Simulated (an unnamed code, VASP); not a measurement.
# Al36Ga12HN48 (H transfer from N to N) in two plane-wave programs, part 2 of 2

Wanted: the spread between two codes on one cell, functional and k mesh. The cell is taken from a series of runs on this material, whose earlier steps may have relaxed, scaled, displaced or heated it; both programs get it as it stands.

VASP 6.6.1 and the unnamed code.

So far: The structure; the unnamed code: single point, PBEsol.

## (3) VASP: single point, PBEsol

Level of this step: PBEsol, spin-polarised from a ferromagnetic start; plane waves and PAW (Al, Ga_d, N, H) (VASP).

The same cell, functional and mesh now go to VASP, with its own data sets.

Lines of VASP's logs that name or quote its potential files are left out.

The input, INCAR:

```
SYSTEM = Al36Ga12HN48
PREC = Accurate
ENCUT = 520
EDIFF = 1E-06
NELM = 200
ISMEAR = 0
SIGMA = 0.01
LREAL = Auto
ALGO = Normal
GGA = PS
NBANDS = 320
ISPIN = 2
MAGMOM = 0 0 0 0 0 0 0 0 0 0 0 0 0 0 0 0 0 0 0 0 0 0 0 0 0 0 0 0 0 0 0 0 0 0 0 0 0 0 0 0 0 0 0 0 0 0 0 0 0.01 0.01 0.01 0.01 0.01 0.01 0.01 0.01 0.01 0.01 0.02 0.01 0.01 0.01 0.01 0.01 0.01 0.01 0.01 0.01 0.01 0.01 0.01 0.01 0.01 0.01 0.01 0.01 0.01 0.01 0.01 0.01 0.01 0.01 0.01 0.01 0.01 0.01 0.01 0.01 0.01 0.01 0.01 0.01 0.01 0.01 0.01 0.01 0
LORBIT = 11
LWAVE = .FALSE.
LCHARG = .FALSE.
ISIF = 2
ISYM = 0
NUPDOWN = 1
LASPH = .TRUE.
GGA_COMPAT = .FALSE.
KPAR = 4
```

The input, POSCAR:

```
Al36Ga12HN48
1.0
   10.0869230277      0.0000000000      0.0002529055
    0.0000000000      9.3901587298      0.0000000000
   -0.0064480299      0.0000000000     10.8360210313
Al Ga N H
36 12 48 1
Direct
    0.2502941544      0.1664305622      0.0835080106
    0.0006423684      0.1665784297      0.4171012639
[... 1 atom line left out ...]
    0.2498929077      0.1666788118      0.5831571827
[... 2 atom lines left out ...]
    0.2503632493      0.5000241140      0.0836169282
    0.9984449877      0.5001265607      0.4160909585
[... 1 atom line left out ...]
    0.2434937785      0.4999567594      0.5835521160
[... 5 atom lines left out ...]
    0.2498893660      0.8333763563      0.5831631217
[... 3 atom lines left out ...]
    0.4997806749      0.1660749599      0.4166447659
[... 1 atom line left out ...]
    0.7512780120      0.1655034733      0.5828169523
[... 3 atom lines left out ...]
    0.5015293473      0.5000887010      0.4028937242
    0.5006100380      0.3322034134      0.1634069984
    0.7545090444      0.5000992459      0.5831763111
    0.4997813072      0.5000812981      0.9182373635
    0.5011674391      0.3214405612      0.6719919077
[... 1 atom line left out ...]
    0.4997580384      0.8341157699      0.4166470611
    0.5006566445      0.6680528036      0.1634161732
    0.7512801471      0.8345969027      0.5828057950
[... 1 atom line left out ...]
    0.5011692572      0.6789457657      0.6720893091
[... 2 atom lines left out ...]
    0.2494030942      0.3330383707      0.3327662539
    0.2491756563      0.3332374340      0.8333442936
    0.2494610551      0.6667596964      0.3328019428
    0.2491707790      0.6665635779      0.8333322264
[... 2 atom lines left out ...]
    0.7509753868      0.3316827831      0.3315899025
[... 1 atom line left out ...]
    0.7510025377      0.6682482286      0.3315681838
[... 3 atom lines left out ...]
    0.3125361658      0.1667200562      0.4200748316
[... 5 atom lines left out ...]
    0.0549621333      0.3338564719      0.3330256626
[... 1 atom line left out ...]
    0.3149910838      0.4998778628      0.4217306604
    0.3120656645      0.3332501688      0.1627094231
[... 1 atom line left out ...]
    0.0575185631      0.5001430847      0.5832325416
    0.3124820247      0.4998605066      0.9199501895
    0.3133467258      0.3346161322      0.6621140943
    0.0550462653      0.6664138606      0.3330471311
[... 1 atom line left out ...]
    0.3125018398      0.8330581655      0.4200346988
    0.3121125518      0.6666669796      0.1627519159
[... 3 atom lines left out ...]
    0.3133452893      0.6652136911      0.6620113618
[... 5 atom lines left out ...]
    0.5624128193      0.1651989767      0.5826987423
[... 2 atom lines left out ...]
    0.5564414655      0.3312618633      0.3307434988
    0.5617843304      0.5001510912      0.0835804167
    0.8096039101      0.4999341839      0.4196509626
[... 1 atom line left out ...]
    0.5560635645      0.3326798937      0.8352949170
    0.5562593076      0.5001527284      0.5836755201
[... 1 atom line left out ...]
    0.8089678953      0.3335756481      0.6626281118
    0.5564501289      0.6689485112      0.3307520295
[... 3 atom lines left out ...]
    0.5561008691      0.6675481876      0.8353533986
    0.5624033623      0.8351037505      0.5827020519
[... 1 atom line left out ...]
    0.8090450859      0.6664659121      0.6626361309
    0.4523060495      0.5009468142      0.5785005744
```

The input, KPOINTS:

```
Points of the shifted mesh
8
Reciprocal
 0.2500000000  0.2500000000  0.2500000000 1
 0.2500000000  0.2500000000  0.7500000000 1
 0.2500000000  0.7500000000  0.2500000000 1
 0.2500000000  0.7500000000  0.7500000000 1
 0.7500000000  0.2500000000  0.2500000000 1
 0.7500000000  0.2500000000  0.7500000000 1
 0.7500000000  0.7500000000  0.2500000000 1
 0.7500000000  0.7500000000  0.7500000000 1
```

PAW data sets: Al, Ga_d, N and H (PBE family, release 64).

Launch:

```
$ mpirun -np 8 vasp_std
```

Numbers of over 12 decimals in the logs are rounded to 6 here.

What it wrote:

```text
[banner, memory and clock lines left out]
running    8 mpi-ranks, on    1 nodes
[...]
|                                                                             |
|           W    W    AA    RRRRR   N    N  II  N    N   GGGG   !!!           |
|           W    W   A  A   R    R  NN   N  II  NN   N  G    G  !!!           |
|           W    W  A    A  R    R  N N  N  II  N N  N  G       !!!           |
|           W WW W  AAAAAA  RRRRR   N  N N  II  N  N N  G  GGG   !            |
|           WW  WW  A    A  R   R   N   NN  II  N   NN  G    G                |
|           W    W  A    A  R    R  N    N  II  N    N   GGGG   !!!           |
|                                                                             |
|     For optimal performance we recommend to set                             |
|       NCORE = 2 up to number-of-cores-per-socket                            |
|     NCORE specifies how many cores store one orbital (NPAR=cpu/NCORE).      |
|     This setting can greatly improve the performance of VASP for DFT.       |
[...]
|                                                                             |
|     You enforced a specific xc type in the INCAR file but a different       |
|     [... a line on the potential file left out ...]
|     I HOPE YOU KNOW WHAT YOU ARE DOING!                                     |
|                                                                             |

 LDA part: xc-table for (Slater+PW92), standard interpolation
 POSCAR, INCAR and KPOINTS ok, starting setup
[...]
entering main loop
       N       E                     dE             d eps       ncg     rms          rms(c)
DAV:   1     0.725850257475E+04    0.72585E+04   -0.18374E+05 10240   0.199E+03
DAV:   2     0.135556822573E+04   -0.59029E+04   -0.55297E+04 10496   0.587E+02
DAV:   3    -0.583806513998E+03   -0.19394E+04   -0.17969E+04 14408   0.248E+02
DAV:   4    -0.812657983289E+03   -0.22885E+03   -0.22567E+03 14520   0.920E+01
[...]
DAV:  16    -0.720165361149E+03   -0.12319E-04   -0.13453E-04 17112   0.331E-02    0.929E-03
DAV:  17    -0.720165362478E+03   -0.13293E-05   -0.15982E-05 11664   0.177E-02    0.460E-03
DAV:  18    -0.720165362600E+03   -0.12162E-06   -0.26838E-06  8656   0.129E-02
   1 F= -.72016536E+03 E0= -.72016536E+03  d E =-.288874E-22  mag=     1.0000
```

Hardware: 8 MPI ranks of AMD EPYC 9R45 (Zen 5), shared host.

OUTCAR, selected parts (step 3):

```text
  FREE ENERGIE OF THE ION-ELECTRON SYSTEM (eV)
  ---------------------------------------------------
  free  energy   TOTEN  =      -720.1653625998 eV

  energy  without entropy=     -720.1653625998  energy(sigma->0) =     -720.16536260

 magnetization (x)
# of ion       s       p       d       tot
------------------------------------------
    1        0.001   0.000   0.000   0.001
    2        0.001   0.000   0.000   0.001
    3        0.001   0.000   0.000   0.001
    4        0.001   0.000   0.000   0.002
    5        0.001   0.000   0.000   0.001
    6        0.001   0.000   0.000   0.001
    7        0.001   0.000   0.000   0.001
    8        0.001   0.000   0.000   0.001
    9        0.001   0.000   0.000   0.001
   10        0.002   0.000   0.000   0.002
   11        0.001   0.000   0.000   0.001
   12        0.001   0.000   0.000   0.001
   13        0.001   0.000   0.000   0.001
[...]
--------------------------------------------------
tot          0.401   0.156  -0.002   0.555
```

The run ends at a pressure of 1.64 GPa, with forces up to 0.077 eV/Å.

## (4) Side by side

Known differences besides the potentials themselves: VASP starts from the moments at which the unnamed code ended; fixed occupations in the unnamed code, narrow Gaussian smearing in VASP; the cutoff is 420 eV in the unnamed code and 520 eV in VASP (PREC = Accurate, projectors in real space); the unnamed code makes its cores anew for this functional, VASP keeps those of its PBE data sets. Total energies have different zeros and are not compared.

Both answers:

| quantity | unnamed code | VASP | difference |
| --- | --- | --- | --- |
| total moment, fixed by the input (μB) | 1.00 | 1.00 | 0.00 |

The largest component of a force difference here is 70 meV/Å.

## (5) Summary of results

```
difference in total moment, fixed by the input (single point, PBEsol) : 0 μB
r.m.s. force difference (single point, PBEsol)                        : 7.3 meV/Å
```

The r.m.s. force difference is 7.3 meV/Å (single point, PBEsol), within the 12 meV/Å picked in this series as the mark of a large difference. Such differences can come from data sets, numerical settings and the points named under the comparisons, not from the functional's error against experiment.

[Lines on the potential files, build, host, timing and source positions are cut from VASP's logs without a mark.]

[Logs are printed without paths, hosts, clocks, repeated set-up lines and the standing remarks that a program may print on its own settings, such as how far it seeks lower states.]

[Hosts, paths, dates, database ids (printed as entryN), source tags and the programs' standing remarks are cut or masked in the printed files.]

[VASP runs that did not converge can be left out without a line of their own.]
